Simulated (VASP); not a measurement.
# Ti2Bi2O7 (Fd-3m) in VASP: a series of runs

Aim: see how the results for Ti2Bi2O7 move with the level of theory and the settings. Levels: LDA, r2SCAN. Tasks: relaxation of cell and atoms.

All numbers are computed with VASP 6.6.1; they aren't measurements. Logs are shortened: lines on timing, memory, paths and dates and some standing lists are left out, and cuts for length are marked.

**1. Starting point**

Symmetry: Fd-3m, No. 227, cubic system. The conventional cell has a = 10.211 Å, b = 10.211 Å, c = 10.211 Å, α = 90.00°, β = 90.00°, γ = 90.00°. Ti (site symmetry -3m) has 6 O at 1.96 Å as nearest neighbours. Bi (site symmetry -3m) has 2 O at 2.21 Å as nearest neighbours. O (site symmetry 2mm) is surrounded by 2 Ti at 1.96 Å. O (site symmetry -43m) is surrounded by 4 Bi at 2.21 Å.

The cell comes from a database or a generator and needn't be the stable form of this composition.

**2. Relaxation of cell and atoms, LDA**

INCAR

```
ALGO = Normal ; EDIFF = 1E-7
EDIFFG = -0.005 ; ENCUT = 600
GGA = CA ; IBRION = 2
ISIF = 3 ; ISMEAR = 0
KPAR = 4 ; LASPH = True
LCHARG = False ; LREAL = False
LWAVE = False ; NELM = 80
NSW = 90 ; PREC = Accurate
SIGMA = 0.03
```

KPOINTS

```
k-points
0
Gamma
  6 6 6
```

POSCAR

```
Ti2Bi2O7                                
1.0
    0.0000000000      5.1053219479      5.1053219479
    5.1053219479      0.0000000000      5.1053219479
    5.1053219479      5.1053219479     -0.0000000000
  Ti              Bi              O             
     4     4    14
Direct
     0.1250000000000000    0.6250000000000000    0.6250000000000000
     0.6250000000000000    0.6250000000000000    0.1250000000000000
     0.6250000000000000    0.6250000000000000    0.6250000000000000
     0.6250000000000000    0.1250000000000000    0.6250000000000000
     0.1250000000000000    0.1250000000000000    0.1250000000000000
     0.6250000000000000    0.1250000000000000    0.1250000000000000
     0.1250000000000000    0.6250000000000000    0.1250000000000000
     0.1250000000000000    0.1250000000000000    0.6250000000000000
     0.6992802191873287    0.3007197808126714    0.3007197808126714
     0.3007197808126714    0.6992802191873287    0.3007197808126714
     0.0000000000000000    0.0000000000000000    0.0000000000000000
     0.5507197808126713    0.9492802191873287    0.9492802191873287
     0.3007197808126714    0.3007197808126714    0.6992802191873287
     0.3007197808126714    0.6992802191873287    0.6992802191873287
     0.6992802191873287    0.3007197808126714    0.6992802191873287
     0.9492802191873287    0.5507197808126713    0.9492802191873287
     0.9492802191873287    0.5507197808126713    0.5507197808126713
     0.6992802191873287    0.6992802191873287    0.3007197808126714
     0.5507197808126713    0.9492802191873287    0.5507197808126713
     0.5507197808126713    0.5507197808126713    0.9492802191873287
     0.9492802191873287    0.9492802191873287    0.5507197808126713
     0.2500000000000000    0.2500000000000000    0.2500000000000000
```

Potentials or basis: VASP PAW LDA potentials, release 64 (Ti_sv, Bi_d, O).

The run is started by

```bash
$ cat potpaw_LDA.64/Ti_sv/POTCAR potpaw_LDA.64/Bi_d/POTCAR potpaw_LDA.64/O/POTCAR > POTCAR
$ mpirun -np 4 vasp_std > vasp.out
```

OUTCAR:

```text
EDIFF = 1E-7
   EDIFFG = -0.005
   ENCUT = 600
   GGA = CA
   IBRION = 2
   ISIF = 3
   ISMEAR = 0
   LASPH = True
   LREAL = False
   NELM = 80
   NSW = 90
   PREC = Accurate

 ion  position               nearest neighbor table
   1  0.125  0.625  0.625-  10 1.96  13 1.96  14 1.96  16 1.96  17 1.96  21 1.96
   2  0.625  0.625  0.125-   9 1.96  10 1.96  12 1.96  16 1.96  18 1.96  20 1.96
   3  0.625  0.625  0.625-  14 1.96  15 1.96  17 1.96  18 1.96  19 1.96  20 1.96
   4  0.625  0.125  0.625-   9 1.96  12 1.96  13 1.96  15 1.96  19 1.96  21 1.96
   5  0.125  0.125  0.125-  11 2.21  22 2.21   9 2.55  12 2.55  13 2.55  16 2.55  21 2.55  10 2.55
                             8 3.61   6 3.61   7 3.61   8 3.61   7 3.61   6 3.61
   6  0.625  0.125  0.125-  11 2.21  22 2.21  12 2.55   9 2.55  18 2.55  19 2.55  20 2.55  15 2.55
                             5 3.61   8 3.61   7 3.61   5 3.61   7 3.61   8 3.61
   7  0.125  0.625  0.125-  11 2.21  22 2.21  16 2.55  10 2.55  17 2.55  18 2.55  20 2.55  14 2.55
                             5 3.61   8 3.61   5 3.61   6 3.61   8 3.61   6 3.61
   8  0.125  0.125  0.625-  11 2.21  22 2.21  21 2.55  13 2.55  17 2.55  19 2.55  14 2.55  15 2.55
                             5 3.61   5 3.61   6 3.61   7 3.61   7 3.61   6 3.61
   9  0.699  0.301  0.301-   2 1.96   4 1.96   5 2.55   6 2.55
  10  0.301  0.699  0.301-   1 1.96   2 1.96   5 2.55   7 2.55
  11  0.000  0.000  0.000-   5 2.21   6 2.21   7 2.21   8 2.21
  12  0.551  0.949  0.949-   2 1.96   4 1.96   5 2.55   6 2.55
  13  0.301  0.301  0.699-   1 1.96   4 1.96   5 2.55   8 2.55
  14  0.301  0.699  0.699-   1 1.96   3 1.96   7 2.55   8 2.55
  15  0.699  0.301  0.699-   3 1.96   4 1.96   6 2.55   8 2.55
  16  0.949  0.551  0.949-   1 1.96   2 1.96   5 2.55   7 2.55
  17  0.949  0.551  0.551-   1 1.96   3 1.96   7 2.55   8 2.55
  18  0.699  0.699  0.301-   2 1.96   3 1.96   6 2.55   7 2.55
  19  0.551  0.949  0.551-   3 1.96   4 1.96   6 2.55   8 2.55
  20  0.551  0.551  0.949-   2 1.96   3 1.96   6 2.55   7 2.55
  21  0.949  0.949  0.551-   1 1.96   4 1.96   5 2.55   8 2.55
  22  0.250  0.250  0.250-   5 2.21   6 2.21   7 2.21   8 2.21

  LATTYP: Found a face centered cubic cell.
 ALAT       =    10.2106438958

  Lattice vectors:

 A1 = (   0.0000000000,   5.1053219479,   5.1053219479)
 A2 = (   5.1053219479,   0.0000000000,   5.1053219479)
 A3 = (   5.1053219479,   5.1053219479,   0.0000000000)

Analysis of symmetry for initial positions (statically):
=====================================================================
 Subroutine PRICEL returns:
 Original cell was already a primitive cell.

 Routine SETGRP: Setting up the symmetry group for a
 face centered cubic supercell.

 Subroutine GETGRP returns: Found 48 space group operations
 (whereof 24 operations were pure point group operations)
 out of a pool of 48 trial point group operations.

The static configuration has the point symmetry T_d .
 The point group associated with its full space group is O_h .

Analysis of symmetry for dynamics (positions and initial velocities):
=====================================================================
 Subroutine PRICEL returns:
 Original cell was already a primitive cell.

 Routine SETGRP: Setting up the symmetry group for a
 face centered cubic supercell.

 Subroutine GETGRP returns: Found 48 space group operations
 (whereof 24 operations were pure point group operations)
 out of a pool of 48 trial point group operations.

The dynamic configuration has the point symmetry T_d .
 The point group associated with its full space group is O_h .

 Subroutine INISYM returns: Found 48 space group operations
 (whereof 24 operations are pure point group operations),
 and found     1 'primitive' translations

----------------------------------------------------------------------------------------

                                     Primitive cell

  volume of cell :     266.1334

  direct lattice vectors                    reciprocal lattice vectors
     0.000000000  5.105321948  5.105321948    -0.097937017  0.097937017  0.097937017
     5.105321948  0.000000000  5.105321948     0.097937017 -0.097937017  0.097937017
     5.105321948  5.105321948  0.000000000     0.097937017  0.097937017 -0.097937017

  length of vectors
     7.220015539  7.220015539  7.220015539     0.169631889  0.169631889  0.169631889

  position of ions in fractional coordinates (direct lattice)
     0.125000000  0.625000000  0.625000000
     0.625000000  0.625000000  0.125000000
     0.625000000  0.625000000  0.625000000
     0.625000000  0.125000000  0.625000000
     0.125000000  0.125000000  0.125000000
     0.625000000  0.125000000  0.125000000
[... 14 lines left out ...]
     0.949280219  0.949280219  0.550719781
     0.250000000  0.250000000  0.250000000

  ion indices of the primitive-cell ions
   primitive index   ion index
                 1           1
                 2           2
                 3           3
                 4           4
                 5           5
                 6           6
[... 14 lines left out ...]
                21          21
                22          22

----------------------------------------------------------------------------------------

 KPOINTS: k-points

Automatic generation of k-mesh.
 Grid dimensions read from file:
 generate k-points for:    6    6    6

 Generating k-lattice:

  Cartesian coordinates                     Fractional coordinates (reciprocal lattice)
    -0.016322836  0.016322836  0.016322836     0.166666667  0.000000000  0.000000000
     0.016322836 -0.016322836  0.016322836     0.000000000  0.166666667  0.000000000
     0.016322836  0.016322836 -0.016322836     0.000000000  0.000000000  0.166666667

  Length of vectors
     0.028271981  0.028271981  0.028271981

  Shift w.r.t. Gamma in fractional coordinates (k-lattice)
     0.000000000  0.000000000  0.000000000

 Subroutine IBZKPT returns following result:
 ===========================================

 Found     16 irreducible k-points:

 Following reciprocal coordinates:
            Coordinates               Weight
  0.000000  0.000000  0.000000      1.000000
  0.166667  0.000000  0.000000      8.000000
  0.333333  0.000000  0.000000      8.000000
  0.500000  0.000000  0.000000      4.000000
  0.166667  0.166667  0.000000      6.000000
  0.333333  0.166667  0.000000     24.000000
[... 8 lines left out ...]
 -0.333333  0.333333  0.166667     24.000000
 -0.333333  0.500000  0.166667     12.000000
   k-points           NKPTS =     16   k-points in BZ     NKDIM =     16   number of bands    NBANDS=    115
   number of dos      NEDOS =    301   number of ions     NIONS =     22
   total plane-waves  NPLWV = 216000
   dimension x,y,z NGX =    60 NGY =   60 NGZ =   60
   dimension x,y,z NGXF=   120 NGYF=  120 NGZF=  120
   ions per type =               4   4  14
   NGX,Y,Z   is equivalent  to a cutoff of  13.82, 13.82, 13.82 a.u.
   NGXF,Y,Z  is equivalent  to a cutoff of  27.63, 27.63, 27.63 a.u.
 SYSTEM =  unknown system
   PREC   = accura    normal or accurate (medium, high low for compatibility)
   ISTART =      0    job   : 0-new  1-cont  2-samecut
   ICHARG =      2    charge: 1-file 2-atom 10-const
   ISPIN  =      1    spin polarized calculation?
   LNONCOLLINEAR =      F non collinear calculations
   LSORBIT =      F    spin-orbit coupling
   LASPH  =      T    aspherical Exc in radial PAW
   ENCUT  =  600.0 eV  44.10 Ry    6.64 a.u.  14.42 14.42 14.42*2*pi/ulx,y,z
   NELM   =     80;   NELMIN=  2; NELMDL= -5     # of ELM steps
   EDIFF  = 0.1E-06   stopping-criterion for ELM
   LREAL  =      F    real-space projection
   EDIFFG = -.5E-02   stopping-criterion for IOM
   NSW    =     90    number of steps for IOM
   IBRION =      2    ionic relax: 0-MD 1-quasi-New 2-CG
   NFREE  =      1    steps in history (QN), initial steepest desc. (CG)
   ISIF   =      3    stress and relaxation
   ISYM   =      2    0-nonsym 1-usesym 2-fastsym
   POTIM  = 0.5000    time-step for ionic-motion
   TEBEG  =    0.0;   TEEND  =   0.0 temperature during run
   PSTRESS=    0.0 pullay stress
   NELECT =     192.0000    total number of electrons
   NUPDOWN=      -1.0000    fix difference up-down
   EMIN   =  10.00;   EMAX   =-10.00  energy-range for DOS
   EFERMI =   0.00;   METHOD = LEGACY
   ISMEAR =     0;   SIGMA  =   0.03  broadening in eV -4-tet -1-fermi 0-gaus
   EFERMI_NEDOS =   21; number of points for ismear=-14 and -15
   IALGO  =     38    algorithm
   IMIX   =      4    mixing-type and parameters
     AMIX     =   0.40;   BMIX     =  1.00
     AMIX_MAG =   1.60;   BMIX_MAG =  1.00
  volume/ion in A,a.u.               =      12.10        81.63
  Fermi-wavevector in a.u.,A,eV,Ry     =   1.468280  2.774646 29.332053  2.155845
  Thomas-Fermi vector in A             =   2.583796
   LORBIT       =      0    0 simple, 1 ext, 2 COOP (PROOUT), +10 PAW based schemes
   GGA     = CA    functional components
   LHFCALC =     F    Hartree Fock is set to
   AEXX    =    0.0000 exact exchange contribution
   IVDW    =     0    specifies the selected vdW correction
   LEPSILON=     F    determine dielectric tensor
   LRPA    =     F    only Hartree local field effects (RPA)
 conjugate gradient relaxation of ions
 non-spin polarized calculation
 Gauss-broadening in eV      SIGMA  =   0.03
  energy-cutoff  :      600.00
  volume of cell :      266.13
 maximum number of plane-waves:      8932
 NGX is ok and might be reduce to    60
   NGX = 29   NGY = 29   NGZ = 29

--------------------------------------- Ionic step        1  -------------------------------------------

 number of electron     191.9999987 magnetization

 Free energy of the ion-electron system (eV)
  ---------------------------------------------------
  ext. energy  EPLUGINS =         0.00000000
  ---------------------------------------------------
  free energy    TOTEN  =      -182.79092315 eV

  energy without entropy =     -182.79092315  energy(sigma->0) =     -182.79092315

------------------------ aborting loop because EDIFF is reached ----------------------------------------

  FORCE on cell =-STRESS in cart. coord.  units (eV):
  Direction    XX          YY          ZZ          XY          YZ          ZX
  --------------------------------------------------------------------------------------
  -------------------------------------------------------------------------------------
  Total        0.1508417      0.1508417      0.1508417     -0.0000000      0.0000000      0.0000000
  in kB        0.9080979      0.9080979      0.9080979     -0.0000000      0.0000000      0.0000000
  external PRESSURE =       0.9080979 kB  Pullay stress =       0.0000000 kB
[... 377 lines left out ...]
  energy  without entropy=     -182.7909718704  energy(sigma->0) =     -182.79097187

--------------------------------------- Ionic step        8  -------------------------------------------

 number of electron     191.9999988 magnetization

 Free energy of the ion-electron system (eV)
  ---------------------------------------------------
  ext. energy  EPLUGINS =         0.00000000
  ---------------------------------------------------
  free energy    TOTEN  =      -182.79098197 eV

  energy without entropy =     -182.79098197  energy(sigma->0) =     -182.79098197

 E-fermi :   6.1213     XC(G=0): -11.8991

 val. band max:        5.8608802929   @ k =   0.5000   0.0000   0.0000
 cond. band min:       8.4589549961   @ k =   0.5000   0.5000   0.0000
 fundamental gap:      2.5980747032
 Fermi energy:         6.1213226550

 k-point     1 :       0.0000    0.0000    0.0000
  band No.  band energies     occupation
      1     -49.7222      2.00000
      2     -49.7138      2.00000
      3     -49.7138      2.00000
      4     -49.7138      2.00000
      5     -26.4694      2.00000
      6     -26.4395      2.00000
[... 1765 lines left out ...]
    107       9.6312      0.00000
    108       9.6312      0.00000
 [bands above 108 left out]

------------------------ aborting loop because EDIFF is reached ----------------------------------------

  FORCE on cell =-STRESS in cart. coord.  units (eV):
  Direction    XX          YY          ZZ          XY          YZ          ZX
  --------------------------------------------------------------------------------------
  -------------------------------------------------------------------------------------
  Total        0.0019079      0.0019079      0.0019079      0.0000000      0.0000000      0.0000000
  in kB        0.0114806      0.0114806      0.0114806      0.0000000      0.0000000      0.0000000
  external PRESSURE =       0.0114806 kB  Pullay stress =       0.0000000 kB
[... 37 lines left out ...]
  FREE ENERGIE OF THE ION-ELECTRON SYSTEM (eV)
  ---------------------------------------------------
  free  energy   TOTEN  =      -182.7909819712 eV

  energy  without entropy=     -182.7909819712  energy(sigma->0) =     -182.79098197

 reached required accuracy - stopping structural energy minimisation
```

Run time: 21 min. Hardware: 4 MPI ranks of AMD EPYC 7R13 (Zen 3), shared host; peak memory 0.69 GiB.

What came out:

- Free energy: -182.7910 eV
- Relaxed volume: 12.10 Å³/atom
- Relaxed cell: a = 7.221 Å, b = 7.221 Å, c = 7.221 Å, α = 60.00°, β = 60.00°, γ = 60.00°
- Space group after relaxing (to 0.05 Å): Fd-3m (No. 227)
- Energy gained by relaxing: 0.0 meV/atom
- Ionic steps: 8
- Pressure after relaxing: 0.0 GPa
- Band gap on the k mesh: 2.60 eV, indirect (least direct gap 2.61 eV)

Forces in eV/Å, atoms in the order of the input:
```
Ti   0.000  0.000  0.000
Ti   0.000  0.000  0.000
Ti   0.000  0.000  0.000
Ti   0.000  0.000  0.000
Bi   0.000  0.000  0.000
Bi   0.000  0.000  0.000
Bi   0.000  0.000  0.000
Bi   0.000  0.000  0.000
O    0.002  0.000  0.000
O    0.000  0.002  0.000
O    0.000  0.000  0.000
O   -0.002  0.000  0.000
O    0.000  0.000  0.002
O   -0.002  0.000  0.000
O    0.000 -0.002  0.000
O    0.000 -0.002  0.000
O    0.002  0.000  0.000
O    0.000  0.000 -0.002
O    0.000  0.002  0.000
O    0.000  0.000  0.002
O    0.000  0.000 -0.002
O    0.000  0.000  0.000
```

Final structure:
```
Ti Bi O
1.0
     0.00000    5.10615    5.10615
     5.10615    0.00000    5.10615
     5.10615    5.10615    0.00000
Ti Bi O
4 4 14
Direct
  0.12500 0.62500 0.62500
  0.62500 0.62500 0.12500
  0.62500 0.62500 0.62500
  0.62500 0.12500 0.62500
  0.12500 0.12500 0.12500
  0.62500 0.12500 0.12500
  0.12500 0.62500 0.12500
  0.12500 0.12500 0.62500
  0.69925 0.30075 0.30075
  0.30075 0.69925 0.30075
  0.00000 0.00000 0.00000
  0.55075 0.94925 0.94925
  0.30075 0.30075 0.69925
  0.30075 0.69925 0.69925
  0.69925 0.30075 0.69925
  0.94925 0.55075 0.94925
  0.94925 0.55075 0.55075
  0.69925 0.69925 0.30075
  0.55075 0.94925 0.55075
  0.55075 0.55075 0.94925
  0.94925 0.94925 0.55075
  0.25000 0.25000 0.25000
```

Caveat: spin-orbit coupling is left out, which as a rule narrows the gap of such compounds by several tenths of an eV. A k mesh can miss the band edges.

[end of part 1 of 2]
